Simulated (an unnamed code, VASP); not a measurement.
# Cross-check of CdO (Monteponite) between VASP and the unnamed code, part 2 of 2

Aim: how closely do two programs agree when they are given the same cell, functional and k mesh?

VASP 6.6.1 and the unnamed code.

So far. Step 3 (VASP: band structure, HSE06): The k-mesh is coarse for exact exchange; levels may shift by about 0.1 eV on a finer one. Spin-orbit coupling is off here; it would split degenerate levels.

### Step 4. Side by side

Known differences besides the potentials themselves: exact exchange at q = 0 is treated differently, which shows on coarse meshes; VASP keeps PBE cores, the unnamed code makes them for the functional; the data sets hold 26 valence electrons in the unnamed code (default PAW (the set named soft_2) files) and 18 in VASP; the cutoff is 420 eV in the unnamed code and 520 eV in VASP; VASP takes a coarser grid for exact exchange (PRECFOCK = Fast). Total energies have different zeros and are not compared.

Compared:

```
                     quantity  unnamed  VASP  difference
gap over the path points (eV)   0.937  0.909      +0.028
```

Levels at points of the path, from each program's valence-band top (eV; 4 filled, then empty):

```csv
k (reciprocal lattice),unnamed code,VASP
0.000 0.000 0.000,-7.30 -1.39 -1.39 -1.39 0.94,-7.26 -1.35 -1.35 -1.35 0.91
0.500 0.000 0.500,-6.55 -4.58 -2.45 -2.45 5.66,-6.52 -4.59 -2.44 -2.44 5.63
0.500 0.200 0.700,-6.67 -3.54 -2.93 -1.97 7.59,-6.63 -3.55 -2.92 -1.97 7.58
0.400 0.350 0.750,-6.83 -3.63 -3.04 -1.41 7.34,-6.79 -3.63 -3.04 -1.40 7.32
0.150 0.150 0.300,-7.14 -3.18 -1.62 -0.43 4.19,-7.10 -3.18 -1.60 -0.41 4.18
0.200 0.200 0.200,-7.32 -3.15 -0.89 -0.89 3.33,-7.29 -3.15 -0.87 -0.87 3.32
0.500 0.500 0.500,-7.00 -4.12 0.00 0.00 5.90,-6.96 -4.12 0.00 0.00 5.91
0.550 0.400 0.550,-7.00 -4.03 -0.98 -0.30 7.01,-6.96 -4.04 -0.98 -0.30 7.03
0.600 0.250 0.650,-6.83 -3.63 -3.04 -1.41 7.34,-6.79 -3.63 -3.04 -1.40 7.32
0.500 0.250 0.750,-6.67 -3.21 -3.21 -1.93 7.90,-6.63 -3.21 -3.21 -1.93 7.88
```

Among the levels compared at these points, filled levels agree within 40 meV and empty ones within 29 meV.

### Step 5. VASP: band structure, HSE06, spin-orbit coupling

The same path points are solved in both programs, so levels can be compared one by one.

The run reads the wave functions of an earlier VASP run, which isn't shown here.

Input file INCAR:

```
SYSTEM = CdO
PREC = Accurate
ENCUT = 520
EDIFF = 1E-06
NELM = 100
ISMEAR = 0
SIGMA = 0.02
LREAL = .FALSE.
ALGO = Normal
LHFCALC = .TRUE.
AEXX = 0.25
GGA = PE
HFSCREEN = 0.2
LASPH = .TRUE.
LNONCOLLINEAR = .TRUE.
MAGMOM = 0 0 0 0 0 0
NBANDS = 30
GGA_COMPAT = .FALSE.
LSORBIT = .TRUE.
PRECFOCK = Fast
LORBIT = 11
LWAVE = .FALSE.
LCHARG = .FALSE.
KPAR = 4
```

Input file POSCAR:

```
CdO
1.0
    0.0000000000      2.3495000000      2.3495000000
    2.3495000000      0.0000000000      2.3495000000
    2.3495000000      2.3495000000      0.0000000000
Cd O
1 1
Direct
    0.0000000000      0.0000000000      0.0000000000
    0.5000000000      0.5000000000      0.5000000000
```

Input file KPOINTS:

```
Automatic mesh
0
Gamma
5 5 5
0 0 0
```

Input file KPOINTS_OPT:

```
Line mode
6
Line-mode
Reciprocal
  0.00000000   0.00000000   0.00000000 GAMMA
  0.50000000   0.00000000   0.50000000 X

  0.50000000   0.00000000   0.50000000 X
  0.50000000   0.25000000   0.75000000 W

  0.50000000   0.25000000   0.75000000 W
  0.37500000   0.37500000   0.75000000 K

  0.37500000   0.37500000   0.75000000 K
  0.00000000   0.00000000   0.00000000 GAMMA

  0.00000000   0.00000000   0.00000000 GAMMA
  0.50000000   0.50000000   0.50000000 L

  0.50000000   0.50000000   0.50000000 L
  0.62500000   0.25000000   0.62500000 U

  0.62500000   0.25000000   0.62500000 U
  0.50000000   0.25000000   0.75000000 W

  0.50000000   0.25000000   0.75000000 W
  0.50000000   0.50000000   0.50000000 L

  0.50000000   0.50000000   0.50000000 L
  0.37500000   0.37500000   0.75000000 K

  0.62500000   0.25000000   0.62500000 U
  0.50000000   0.00000000   0.50000000 X
```

PAW data sets: Cd and O (PBE family, release 64).

The run is started by

```sh
$ mpirun -np 4 vasp_ncl
```

Numbers of over 12 decimals in the logs are rounded to 6 here.

The program printed:

```text
[... set-up lines as in an earlier step ...]
 entering main loop
       N       E                     dE             d eps       ncg     rms          rms(c)
DAV:   1    -0.100348576344E+02   -0.10035E+02   -0.39217E-01   600   0.669E+00    0.148E+00
DAV:   2    -0.100393592119E+02   -0.45016E-02   -0.38568E-02   630   0.218E+00    0.846E-01
DAV:   3    -0.100372598569E+02    0.20994E-02   -0.41098E-03   666   0.741E-01    0.528E-01
DAV:   4    -0.100368771742E+02    0.38268E-03   -0.43768E-04   678   0.325E-01    0.316E-01
[...]
DAV:   8    -0.100366479633E+02    0.48959E-05   -0.27303E-06   642   0.197E-02    0.404E-02
DAV:   9    -0.100366463063E+02    0.16571E-05   -0.81441E-07   552   0.107E-02    0.245E-02
DAV:  10    -0.100366457494E+02    0.55684E-06   -0.26670E-07   336   0.597E-03
   1 F= -.10036646E+02 E0= -.10036646E+02  d E =-.212927E-13  mag=    -0.0000    -0.0000    -0.0000
 Start KPOINTS_OPT (optional k-point list driver)
k-point batch [1-10\60]
       N       E                     dE             ncg
DAV:   1     0.767901168513E+03   -0.43691E+04      608
DAV:   2    -0.968069525516E+03   -0.17360E+04      678
DAV:   3    -0.106464099279E+04   -0.96571E+02      684
DAV:   4    -0.106579737288E+04   -0.11564E+01      710
DAV:   5    -0.106580217250E+04   -0.47996E-02      712
DAV:   6    -0.106580219105E+04   -0.18546E-04      704
DAV:   7    -0.106580219112E+04   -0.74876E-07      482
[...]
k-point batch [51-60\60]
       N       E                     dE             ncg
DAV:   1     0.760723084547E+03   -0.68696E+04      624
DAV:   2    -0.978473539950E+03   -0.17392E+04      672
DAV:   3    -0.107234082996E+04   -0.93867E+02      690
DAV:   4    -0.107343384048E+04   -0.10930E+01      684
DAV:   5    -0.107343862562E+04   -0.47851E-02      702
DAV:   6    -0.107343864289E+04   -0.17264E-04      690
DAV:   7    -0.107343864295E+04   -0.66537E-07      444
```

From OUTCAR (step 5):

```text
 POSITION                                       TOTAL-FORCE (eV/Angst)
 -----------------------------------------------------------------------------------
      0.00000      0.00000      0.00000         0.000000      0.000000      0.000000
      2.34950      2.34950      2.34950         0.000000     -0.000000     -0.000000
 -----------------------------------------------------------------------------------
    total drift:                                0.000018     -0.000014     -0.000041

  FREE ENERGIE OF THE ION-ELECTRON SYSTEM (eV)
  ---------------------------------------------------
  free  energy   TOTEN  =       -10.0366457494 eV

  energy  without entropy=      -10.0366457494  energy(sigma->0) =      -10.03664575

 magnetization (x)
# of ion       s       p       d       tot
------------------------------------------
    1        0.000  -0.000   0.000   0.000
    2       -0.000  -0.000   0.000  -0.000
--------------------------------------------------
tot          0.000  -0.000   0.000  -0.000

 magnetization (y)
# of ion       s       p       d       tot
------------------------------------------
    1        0.000   0.000   0.000   0.000
    2       -0.000  -0.000   0.000  -0.000
--------------------------------------------------
tot         -0.000  -0.000   0.000  -0.000

 magnetization (z)
# of ion       s       p       d       tot
------------------------------------------
    1        0.000   0.000   0.000   0.000
    2       -0.000  -0.000   0.000  -0.000
--------------------------------------------------
tot         -0.000  -0.000   0.000  -0.000

[... 1 part as in an earlier step ...]

[... 2 further parts left out ...]
[key lines of the parts left out:]
E-fermi :   0.9777
```

### Step 6. The unnamed code: band structure, HSE06, spin-orbit coupling

The same cell, functional, mesh and smearing now go to the unnamed code, which takes its cutoff from its data sets.

Input file input.yaml:

```yaml
crystal:
  lattice:
    - [0.0, 2.3495, 2.3495]
    - [2.3495, 0.0, 2.3495]
    - [2.3495, 2.3495, 0.0]
  atoms:
    - { symbol: Cd, position: [0.0, 0.0, 0.0] }
    - { symbol: O, position: [0.5, 0.5, 0.5] }
hamiltonian:
  xc: { exchange: pbe, correlation: pbe, exx: { coeff: 0.25, omega: 0.2 } }
  pseudopotentials: { kind: paw_fr }
magnetization:
  noncollinear: true
  spin_orbit: true
kpoints:
  mp_grid: { grid: [5, 5, 5] }
  band_path:
    path:
      - [0.0, 0.0, 0.0]
      - [0.5, 0.0, 0.5]
      - [0.5, 0.2, 0.7]
      - [0.4, 0.35, 0.75]
      - [0.15, 0.15, 0.3]
      - [0.2, 0.2, 0.2]
      - [0.5, 0.5, 0.5]
      - [0.55, 0.4, 0.55]
      - [0.6, 0.25, 0.65]
      - [0.5, 0.25, 0.75]
      - [0.5, 0.5, 0.5]
      - [0.375, 0.375, 0.75]
      - [0.5, 0.0, 0.5]
    npoints: 1
scf:
  occupations: { method: gaussian, width: 0.02 }
  n_extra_bands: 14
output:
  forces: true
  stress: true
  eigenvalues: true
```

The run is started by

```sh
$ dft run input.yaml --threads 4 --pin off --max-ram 9216MiB --backend cpu --events-out ev --progress --plain --runs-dir out
```

The program printed:

```text
[...]
non-collinear run that drives no moment, with spin-orbit: no starting moment large enough to seed its density (crystal.atoms[].spin), no starting occupations that ask for one, no magnetisation constraint and no magnetic field, so the semilocal B_xc is pinned to zero
Crystal: 2 atoms, lattice volume = 25.939 Å³
[...]
k-point 0: bands = [... 22 lower, 10.2950, 10.2950, 10.2950, 10.2950, 12.5924, 12.5924, 27.7504, 27.7504, ... 10 higher]
  k-point 1: bands = [... 22 lower, 10.7555, 10.7555, 10.7792, 10.7792, 14.9875, 14.9875, 24.6454, 24.6454, ... 10 higher]
  k-point 2: bands = [... 22 lower, 11.5237, 11.5237, 11.5397, 11.5397, 17.2525, 17.2525, 21.4343, 21.4343, ... 10 higher]
  k-point 9: bands = [... 22 lower, 8.9313, 8.9313, 10.2907, 10.2907, 19.3392, 19.3392, 21.5681, 21.5681, ... 10 higher]
[key lines of the parts left out:]
Magnetization: |M| = 0.0000 μB,  M = (+0.0000, +0.0000, +0.0000) μB
Free energy (F): -8823.988818 eV
Fermi energy:    12.066335 eV
P = ⅓ Tr σ = 0.5562 GPa (5.562 kbar)
```

Run time: 44 s. Hardware: 4 threads of Intel Xeon Platinum 8488C (Sapphire Rapids), shared host; peak memory 0.92 GiB.

### Step 7. Side by side

What differs besides the data sets and the points named for the pairs above, as far as they apply: spin-orbit coupling enters by fully relativistic files in the unnamed code and inside the spheres in VASP; the data sets hold 26 valence electrons in the unnamed code (fully relativistic PAW (standard-fr) files) and 18 in VASP. Total energies have different zeros and are not compared.

Both answers:

| quantity | unnamed code | VASP | difference |
| --- | --- | --- | --- |
| gap over the path points (eV) | 0.921 | 0.896 | +0.026 |

Levels at points of the path, from each program's valence-band top (eV; 8 filled, then empty):

```csv
k (reciprocal lattice),unnamed code,VASP
0.000 0.000 0.000,-7.11 -7.11 -1.46 -1.46 -1.38 -1.38 -1.38 -1.38 0.92 0.92,-7.07 -7.07 -1.42 -1.42 -1.34 -1.34 -1.34 -1.34 0.90 0.90
0.500 0.000 0.500,-6.37 -6.37 -4.60 -4.60 -2.51 -2.51 -2.42 -2.42 5.65 5.65,-6.33 -6.33 -4.61 -4.61 -2.50 -2.50 -2.41 -2.41 5.62 5.62
0.500 0.200 0.700,-6.46 -6.46 -3.56 -3.56 -2.94 -2.94 -1.98 -1.98 7.58 7.58,-6.42 -6.42 -3.56 -3.56 -2.94 -2.94 -1.98 -1.98 7.56 7.56
0.400 0.350 0.750,-6.64 -6.64 -3.64 -3.64 -3.05 -3.05 -1.42 -1.42 7.32 7.32,-6.60 -6.60 -3.65 -3.65 -3.04 -3.04 -1.41 -1.41 7.30 7.30
0.150 0.150 0.300,-7.01 -7.01 -3.19 -3.19 -1.64 -1.64 -0.44 -0.44 4.18 4.18,-6.97 -6.97 -3.19 -3.19 -1.61 -1.61 -0.42 -0.42 4.17 4.17
0.200 0.200 0.200,-7.13 -7.13 -3.17 -3.17 -0.92 -0.92 -0.89 -0.89 3.32 3.32,-7.09 -7.09 -3.16 -3.16 -0.89 -0.89 -0.87 -0.87 3.30 3.30
0.500 0.500 0.500,-6.91 -6.91 -4.12 -4.12 -0.02 -0.02 0.00 0.00 5.87 5.87,-6.88 -6.88 -4.12 -4.12 -0.02 -0.02 0.00 0.00 5.89 5.89
0.550 0.400 0.550,-6.90 -6.90 -4.04 -4.04 -1.00 -1.00 -0.31 -0.31 6.99 6.99,-6.86 -6.86 -4.04 -4.04 -1.00 -1.00 -0.31 -0.31 7.01 7.01
0.600 0.250 0.650,-6.64 -6.64 -3.64 -3.64 -3.05 -3.05 -1.42 -1.42 7.32 7.32,-6.60 -6.60 -3.65 -3.65 -3.04 -3.04 -1.41 -1.41 7.30 7.30
0.500 0.250 0.750,-6.46 -6.46 -3.24 -3.24 -3.21 -3.21 -1.94 -1.94 7.88 7.88,-6.42 -6.42 -3.23 -3.23 -3.21 -3.21 -1.94 -1.94 7.87 7.87
```

Among the levels compared at these points, filled levels agree within 39 meV and empty ones within 27 meV.

### Step 8. What came out

```yaml
difference_in_gap_over_the_path_points_band_structure_hse06: 0.028 eV
difference_in_gap_over_the_path_points_band_structure_hse06_spin_orbit_coupling: 0.026 eV
```

**Reading.** The difference in gap over the path points is 0.028 eV (band structure, HSE06), within the 0.08 eV picked in this series as the mark of a large difference. Such differences can come from data sets, numerical settings and the points named under the comparisons, not from the functional's error against experiment.

[Lines on the potential files, build, host, timing and source positions are cut from VASP's logs without a mark.]

[Logs are printed without paths, hosts, clocks, repeated set-up lines and the standing remarks that a program may print on its own settings, such as how far it seeks lower states.]

[Hosts, paths, dates, database ids (printed as entryN), source tags and the programs' standing remarks are cut or masked in the printed files.]
